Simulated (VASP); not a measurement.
PbSe, 2 atoms in the cell. The structure is tetragonal, space group P4mm (No. 99). The conventional cell has a = 3.784 Å, b = 3.784 Å, c = 3.784 Å, α = 90.00°, β = 90.00°, γ = 90.00°. Around Pb (site symmetry 4mm) lie 8 Se at 3.25 to 3.30 Å. Se (site symmetry 4mm) is surrounded by 8 Pb at 3.25 to 3.30 Å. Measurements of this composition are mostly on another form, of space group No. 225.

* Program: VASP 6.6.1
* Task: md scan
* Functional: LDA
* Potentials or basis: VASP PAW LDA potentials, release 64 (Pb_d, Se)
* Cutoff: 280 eV
* k mesh: 6 × 6 × 6
* Occupations: gaussian, width 0.03 eV
* Spin: no spin polarisation
* Mode name: optical mode at Gamma along x
* Step ang: 0.01
* Start ang: -0.04
* Mode mass amu: 57.1784
* Ladder: scan
* Ladder role: point
* Ladder axis: EDIFF
* Ladder value: 1e-06
* Further INCAR settings: ALGO = Normal; EDIFF = 1e-06; ISYM = 0; IBRION = 0; POTIM = 1; NSW = 9

Potentials or basis: VASP PAW LDA potentials, release 64 (Pb_d, Se).

Run with:

```console
$ cat potpaw_LDA.64/Pb_d/POTCAR potpaw_LDA.64/Se/POTCAR > POTCAR
$ mpirun -np 2 vasp_std > vasp.out
```

Hardware: 2 MPI ranks on Intel(R) Xeon(R) 6975P-C (Granite Rapids), with other jobs on the host.

Estimate the wall time of this run.

Run time: 15 s on 2 MPI ranks on Intel(R) Xeon(R) 6975P-C (Granite Rapids), on a shared host, peak memory 0.18 GiB a rank. Counts: scf iterations 48, k points 112, ion steps 9.
